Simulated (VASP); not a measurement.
# TiRe (Pm-3m) in VASP: further runs, part 2 of 2

VASP 6.6.1. Earlier steps stand in the parts before.

## (3) Single point, PBEsol, collinear spin

Contents of INCAR:

```
SYSTEM = TiRe
ALGO = Normal ; EDIFF = 1E-7
ENCUT = 520 ; GGA = PS
ISIF = 2 ; ISMEAR = -1
ISPIN = 2 ; LASPH = .TRUE.
LCHARG = .TRUE. ; LELF = .TRUE.
LMAXMIX = 4 ; LORBIT = 11
LREAL = .FALSE. ; LVHAR = .TRUE.
LWAVE = .FALSE. ; MAGMOM = 0.75 0.75
NBANDS = 20 ; NELM = 150
NUPDOWN = 1.5 ; PREC = Accurate
SIGMA = 0.1
```

Contents of KPOINTS:

```
k-points
0
G
  11 11 11
  0 0 0
```

Contents of POSCAR:

```
TiRe
1.0
    3.1180000000      0.0000000000      0.0000000000
    0.0000000000      3.1180000000      0.0000000000
    0.0000000000      0.0000000000      3.1180000000
Ti Re
1 1
Direct
    0.5000000000      0.5000000000      0.5000000000
    0.0000000000      0.0000000000      0.0000000000
```

Potentials or basis: VASP PAW PBE potentials, release 64 (Ti_sv, Re).

Command:

```bash
> cat potpaw_PBE.64/Ti_sv/POTCAR potpaw_PBE.64/Re/POTCAR > POTCAR
> mpirun -np 1 vasp_std > vasp.out
```

OUTCAR:

```text
SYSTEM = TiRe
   EDIFF = 1E-7
   ENCUT = 520
   GGA = PS
   ISIF = 2
   ISMEAR = -1
   ISPIN = 2
   LASPH = .TRUE.
   LORBIT = 11
   LREAL = .FALSE.
   NELM = 150
   NUPDOWN = 1.5
   PREC = Accurate

 ion  position               nearest neighbor table
   1  0.500  0.500  0.500-   2 2.70   2 2.70   2 2.70   2 2.70   2 2.70   2 2.70   2 2.70   2 2.70

   2  0.000  0.000  0.000-   1 2.70   1 2.70   1 2.70   1 2.70   1 2.70   1 2.70   1 2.70   1 2.70

  LATTYP: Found a simple cubic cell.
 ALAT       =     3.1180000000

  Lattice vectors:

 A1 = (   3.1180000000,   0.0000000000,   0.0000000000)
 A2 = (   0.0000000000,   3.1180000000,   0.0000000000)
 A3 = (   0.0000000000,   0.0000000000,   3.1180000000)

Analysis of symmetry for initial positions (statically):
=====================================================================
 Subroutine PRICEL returns:
 Original cell was already a primitive cell.

 Routine SETGRP: Setting up the symmetry group for a
 simple cubic supercell.

 Subroutine GETGRP returns: Found 48 space group operations
 (whereof 48 operations were pure point group operations)
 out of a pool of 48 trial point group operations.

The static configuration has the point symmetry O_h .

Analysis of symmetry for dynamics (positions and initial velocities):
=====================================================================
 Subroutine PRICEL returns:
 Original cell was already a primitive cell.

 Routine SETGRP: Setting up the symmetry group for a
 simple cubic supercell.

 Subroutine GETGRP returns: Found 48 space group operations
 (whereof 48 operations were pure point group operations)
 out of a pool of 48 trial point group operations.

The dynamic configuration has the point symmetry O_h .

Analysis of structural, dynamic, and magnetic symmetry:
=====================================================================
 Subroutine PRICEL returns:
 Original cell was already a primitive cell.

 Routine SETGRP: Setting up the symmetry group for a
 simple cubic supercell.

 Subroutine GETGRP returns: Found 48 space group operations
 (whereof 48 operations were pure point group operations)
 out of a pool of 48 trial point group operations.

The overall configuration has the point symmetry O_h .

 Subroutine INISYM returns: Found 48 space group operations
 (whereof 48 operations are pure point group operations),
 and found     1 'primitive' translations

----------------------------------------------------------------------------------------

                                     Primitive cell

  volume of cell :      30.3130

  direct lattice vectors                    reciprocal lattice vectors
     3.118000000  0.000000000  0.000000000     0.320718409  0.000000000  0.000000000
     0.000000000  3.118000000  0.000000000     0.000000000  0.320718409  0.000000000
     0.000000000  0.000000000  3.118000000     0.000000000  0.000000000  0.320718409

  length of vectors
     3.118000000  3.118000000  3.118000000     0.320718409  0.320718409  0.320718409

  position of ions in fractional coordinates (direct lattice)
     0.500000000  0.500000000  0.500000000
     0.000000000  0.000000000  0.000000000

  ion indices of the primitive-cell ions
   primitive index   ion index
                 1           1
                 2           2

[... 64 lines left out ...]
   ICHARG =      2    charge: 1-file 2-atom 10-const
   ISPIN  =      2    spin polarized calculation?
   LNONCOLLINEAR =      F non collinear calculations
   LSORBIT =      F    spin-orbit coupling
   LASPH  =      T    aspherical Exc in radial PAW
   ENCUT  =  520.0 eV  38.22 Ry    6.18 a.u.   5.80  5.80  5.80*2*pi/ulx,y,z
   NELM   =    150;   NELMIN=  2; NELMDL= -5     # of ELM steps
   EDIFF  = 0.1E-06   stopping-criterion for ELM
   LREAL  =      F    real-space projection
   EDIFFG = 0.1E-05   stopping-criterion for IOM
   NSW    =      0    number of steps for IOM
   IBRION =     -1    ionic relax: 0-MD 1-quasi-New 2-CG
   NFREE  =      0    steps in history (QN), initial steepest desc. (CG)
   ISIF   =      2    stress and relaxation
   ISYM   =      2    0-nonsym 1-usesym 2-fastsym
   POTIM  = 0.5000    time-step for ionic-motion
   TEBEG  =    0.0;   TEEND  =   0.0 temperature during run
   PSTRESS=    0.0 pullay stress
   NELECT =      19.0000    total number of electrons
   NUPDOWN=       1.5000    fix difference up-down
   EMIN   =  10.00;   EMAX   =-10.00  energy-range for DOS
   EFERMI =   0.00;   METHOD = LEGACY
   ISMEAR =    -1;   SIGMA  =   0.10  broadening in eV -4-tet -1-fermi 0-gaus
   EFERMI_NEDOS =   21; number of points for ismear=-14 and -15
   IALGO  =     38    algorithm
   IMIX   =      4    mixing-type and parameters
     AMIX     =   0.40;   BMIX     =  1.00
     AMIX_MAG =   1.60;   BMIX_MAG =  1.00
  volume/ion in A,a.u.               =      15.16       102.28
  Fermi-wavevector in a.u.,A,eV,Ry     =   1.401038  2.647578 26.706978  1.962908
  Thomas-Fermi vector in A             =   2.523939
   LORBIT       =     11    0 simple, 1 ext, 2 COOP (PROOUT), +10 PAW based schemes
   GGA     = PS    functional components
   LHFCALC =     F    Hartree Fock is set to
   AEXX    =    0.0000 exact exchange contribution
   IVDW    =     0    specifies the selected vdW correction
   LEPSILON=     F    determine dielectric tensor
   LRPA    =     F    only Hartree local field effects (RPA)
 spin polarized calculation
  energy-cutoff  :      520.00
  volume of cell :       30.31
 maximum number of plane-waves:       837
 NGX is ok and might be reduce to    24
   NGX = 11   NGY = 11   NGZ = 11

 number of electron      18.9999997 magnetization       1.5000000

 Free energy of the ion-electron system (eV)
  ---------------------------------------------------
  ext. energy  EPLUGINS =         0.00000000
  ---------------------------------------------------
  free energy    TOTEN  =       -21.88976196 eV

  energy without entropy =      -21.81485705  energy(sigma->0) =      -21.85230950

 E-fermi :   7.7093     XC(G=0): -12.9933

 val. band max:        9.5202623186   @ k =   0.4545   0.0909   0.0909
 cond. band min:       7.7101257648   @ k =   0.2727   0.2727   0.0909
 fundamental gap:     -1.8101365538
 Fermi energy:         9.5445886327

 spin component 1

 k-point     1 :       0.0000    0.0000    0.0000
  band No.  band energies     occupation
      1     -47.9577      1.00000
      2     -24.2360      1.00000
      3     -24.2360      1.00000
      4     -24.2360      1.00000
      5       0.0975      1.00000
      6       3.6404      1.00000
[... 541 lines left out ...]
     19      24.4902      0.00000
     20      25.7662      0.00000

 [... further k-points ...]

 spin component 2

 k-point     1 :       0.0000    0.0000    0.0000
  band No.  band energies     occupation
      1     -47.5560      1.00000
      2     -23.8297      1.00000
      3     -23.8297      1.00000
      4     -23.8297      1.00000
      5       0.6113      1.00000
      6       4.0645      1.00000
[... 541 lines left out ...]
     19      24.9687      0.00000
     20      26.2614      0.00000

 [... further k-points ...]

------------------------ aborting loop because EDIFF is reached ----------------------------------------

  FORCE on cell =-STRESS in cart. coord.  units (eV):
  Direction    XX          YY          ZZ          XY          YZ          ZX
  --------------------------------------------------------------------------------------
  -------------------------------------------------------------------------------------
  Total       -0.5659310     -0.5659310     -0.5659310     -0.0000000     -0.0000000      0.0000000
  in kB      -29.9120180    -29.9120180    -29.9120180     -0.0000000     -0.0000000      0.0000000
  external PRESSURE =     -29.9120180 kB  Pullay stress =       0.0000000 kB

 VOLUME and BASIS-vectors are now :
 -----------------------------------------------------------------------------
  energy-cutoff  :      520.00
  volume of cell :       30.31
      direct lattice vectors                 reciprocal lattice vectors
     3.118000000  0.000000000  0.000000000     0.320718409  0.000000000  0.000000000
     0.000000000  3.118000000  0.000000000     0.000000000  0.320718409  0.000000000
     0.000000000  0.000000000  3.118000000     0.000000000  0.000000000  0.320718409

 POSITION                                       TOTAL-FORCE (eV/Angst)
 -----------------------------------------------------------------------------------
      1.55900      1.55900      1.55900         0.000000      0.000000      0.000000
      0.00000      0.00000      0.00000         0.000000      0.000000      0.000000
 -----------------------------------------------------------------------------------
    total drift:                                0.000000      0.000000     -0.000000

  FREE ENERGIE OF THE ION-ELECTRON SYSTEM (eV)
  ---------------------------------------------------
  free  energy   TOTEN  =       -21.8897619578 eV

  energy  without entropy=      -21.8148570455  energy(sigma->0) =      -21.85230950

 total charge

# of ion       s       p       d       tot
------------------------------------------
    1        2.247   6.205   1.968  10.420
    2        0.623   0.496   4.873   5.991
--------------------------------------------------
tot          2.870   6.701   6.841  16.412

 magnetization (x)

# of ion       s       p       d       tot
------------------------------------------
    1        0.010   0.055   0.407   0.472
    2        0.015   0.127   0.612   0.753
--------------------------------------------------
tot          0.024   0.182   1.018   1.225
```

OSZICAR:

```text
N       E                     dE             d eps       ncg     rms          rms(c)
DAV:   1     0.140339684908E+03    0.14034E+03   -0.93485E+03  7180   0.118E+03
DAV:   2    -0.129926018100E+02   -0.15333E+03   -0.14585E+03  7072   0.453E+02
DAV:   3    -0.229314357195E+02   -0.99388E+01   -0.97237E+01  7728   0.854E+01
DAV:   4    -0.236743531607E+02   -0.74292E+00   -0.73887E+00  6484   0.137E+01
DAV:   5    -0.237082310161E+02   -0.33878E-01   -0.33814E-01  6708   0.299E+00    0.272E+01
DAV:   6    -0.223885453915E+02    0.13197E+01   -0.51476E+00  6692   0.236E+01    0.138E+01
DAV:   7    -0.222095455237E+02    0.17900E+00   -0.41537E+00  8372   0.267E+01    0.443E+00
DAV:   8    -0.218887610323E+02    0.32078E+00   -0.99608E-01  7216   0.101E+01    0.131E+00
DAV:   9    -0.218880032961E+02    0.75774E-03   -0.38480E-02  6584   0.166E+00    0.869E-01
DAV:  10    -0.218895427915E+02   -0.15395E-02   -0.98392E-03  6724   0.984E-01    0.293E-01
DAV:  11    -0.218897969412E+02   -0.25415E-03   -0.68892E-04  6488   0.221E-01    0.784E-02
DAV:  12    -0.218897625825E+02    0.34359E-04   -0.11069E-04  6752   0.925E-02    0.552E-02
DAV:  13    -0.218897623339E+02    0.24859E-06   -0.29093E-05  6560   0.712E-02    0.165E-02
DAV:  14    -0.218897619455E+02    0.38839E-06   -0.24567E-06  6312   0.188E-02    0.632E-03
DAV:  15    -0.218897619578E+02   -0.12275E-07   -0.36371E-07  5904   0.546E-03
   1 F= -.21889762E+02 E0= -.21852310E+02  d E =-.749049E-01  mag=     1.5000
```

It took 43 s on 1 thread of Intel Xeon Platinum 8488C (Sapphire Rapids), shared host; peak memory 0.18 GiB.

What came out:

* Free energy: -21.8898 eV
* Pressure: -3.0 GPa
* Net moment: 1.50 μB per cell
* Site moments: Ti +0.47; Re +0.75 μB
* Valence electrons inside the program's atomic spheres: Ti 10.42; Re 5.99

Caveat: the PAW data sets were made with another functional, which shifts forces and pressure a little; spin-orbit coupling is left out, which moves the levels of the heavy elements; the total moment is fixed, so each spin has its own Fermi level and the state may be an excited one.

## (4) Single point, PBEsol, collinear spin

Contents of INCAR:

```
PREC     = Accurate       # precision mode
ENCUT    = 520            # plane-wave cutoff, eV
EDIFF    = 1E-7           # SCF threshold, eV
ISMEAR   = -1             # smearing method
SIGMA    = 0.1            # smearing width, eV
LREAL    = False          # projectors in reciprocal space
LASPH    = True           # aspherical terms in the spheres
NELM     = 150            # most SCF steps
ALGO     = Normal         # electronic algorithm
ISIF     = 2              # what is computed and relaxed
LWAVE    = False          # write WAVECAR
LCHARG   = False          # write CHGCAR
ISPIN    = 2              # spin polarisation
MAGMOM   = 1 1            # initial moments
LORBIT   = 11             # projections on sites
NUPDOWN  = 2.0            # fixed moment
LMAXMIX  = 4              # l up to which the mixer works
GGA      = PS             # functional
NBANDS   = 20             # bands
```

Contents of KPOINTS:

```
Automatic mesh
0
Gamma
  11 11 11
```

POSCAR is that of step 3.

Potentials or basis: VASP PAW PBE potentials, release 64 (Ti_sv, Re).

Command:

```bash
> cat potpaw_PBE.64/Ti_sv/POTCAR potpaw_PBE.64/Re/POTCAR > POTCAR
> mpirun -np 1 vasp_std > vasp.out
```

OUTCAR:

```text
PREC = Accurate
   ENCUT = 520
   EDIFF = 1E-7
   ISMEAR = -1
   LREAL = False
   LASPH = True
   NELM = 150
   ISIF = 2
   ISPIN = 2
   LORBIT = 11
   NUPDOWN = 2.0
   GGA = PS

 ion  position               nearest neighbor table
   1  0.500  0.500  0.500-   2 2.70   2 2.70   2 2.70   2 2.70   2 2.70   2 2.70   2 2.70   2 2.70

   2  0.000  0.000  0.000-   1 2.70   1 2.70   1 2.70   1 2.70   1 2.70   1 2.70   1 2.70   1 2.70

  LATTYP: Found a simple cubic cell.
[... 1323 lines left out ...]
  external PRESSURE =       1.6644755 kB  Pullay stress =       0.0000000 kB

 VOLUME and BASIS-vectors are now :
 -----------------------------------------------------------------------------
  energy-cutoff  :      520.00
  volume of cell :       30.31
      direct lattice vectors                 reciprocal lattice vectors
     3.118000000  0.000000000  0.000000000     0.320718409  0.000000000  0.000000000
     0.000000000  3.118000000  0.000000000     0.000000000  0.320718409  0.000000000
     0.000000000  0.000000000  3.118000000     0.000000000  0.000000000  0.320718409

 POSITION                                       TOTAL-FORCE (eV/Angst)
 -----------------------------------------------------------------------------------
      1.55900      1.55900      1.55900         0.000000      0.000000      0.000000
      0.00000      0.00000      0.00000         0.000000      0.000000      0.000000
 -----------------------------------------------------------------------------------
    total drift:                                0.000000      0.000000     -0.000000

  FREE ENERGIE OF THE ION-ELECTRON SYSTEM (eV)
  ---------------------------------------------------
  free  energy   TOTEN  =       -21.3882996158 eV

  energy  without entropy=      -21.3005916841  energy(sigma->0) =      -21.34444565

 total charge

# of ion       s       p       d       tot
------------------------------------------
    1        2.246   6.198   1.997  10.442
    2        0.625   0.488   4.870   5.983
--------------------------------------------------
tot          2.871   6.687   6.867  16.424

 magnetization (x)

# of ion       s       p       d       tot
------------------------------------------
    1        0.013   0.064   0.628   0.706
    2        0.020   0.152   0.769   0.941
--------------------------------------------------
tot          0.033   0.216   1.398   1.647
```

Run time: 42 s. Hardware: 1 thread of Intel Xeon Platinum 8488C (Sapphire Rapids), shared host; peak memory 0.19 GiB.

Results:

| Item | Value |
| --- | --- |
| Free energy | -21.3883 eV |
| Pressure | 0.2 GPa |
| Net moment | 2.00 μB per cell |
| Site moments | Ti +0.71; Re +0.94 μB |
| Valence electrons inside the program's atomic spheres | Ti 10.44; Re 5.98 |

Caveat: the PAW data sets were made with another functional, which shifts forces and pressure a little; spin-orbit coupling is left out, which moves the levels of the heavy elements; the total moment is fixed, so each spin has its own Fermi level and the state may be an excited one.

## (5) The runs side by side

| fixed moment (μB) | pressure (GPa) | moment (μB) |
| --- | --- | --- |
| 1.0 | -5.3 | 1.00 |
| 1.5 | -3.0 | 1.50 |
| 2.0 | 0.2 | 2.00 |

Alike in all rows: task single point; level PBEsol; potentials or basis VASP PAW PBE potentials, release 64 (Ti_sv, Re); spin collinear; cell as given; k mesh 11 × 11 × 11; cutoff (eV) 520; smearing fermi-dirac 0.1 eV.

Caveats: the PAW data sets were made with another functional, which shifts forces and pressure a little; spin-orbit coupling is left out, which moves the levels of the heavy elements; the total moment is fixed, so each spin has its own Fermi level and the state may be an excited one; the cell stands under tension (at least some runs).

Absolute energies hang on the potentials; compare differences alone.
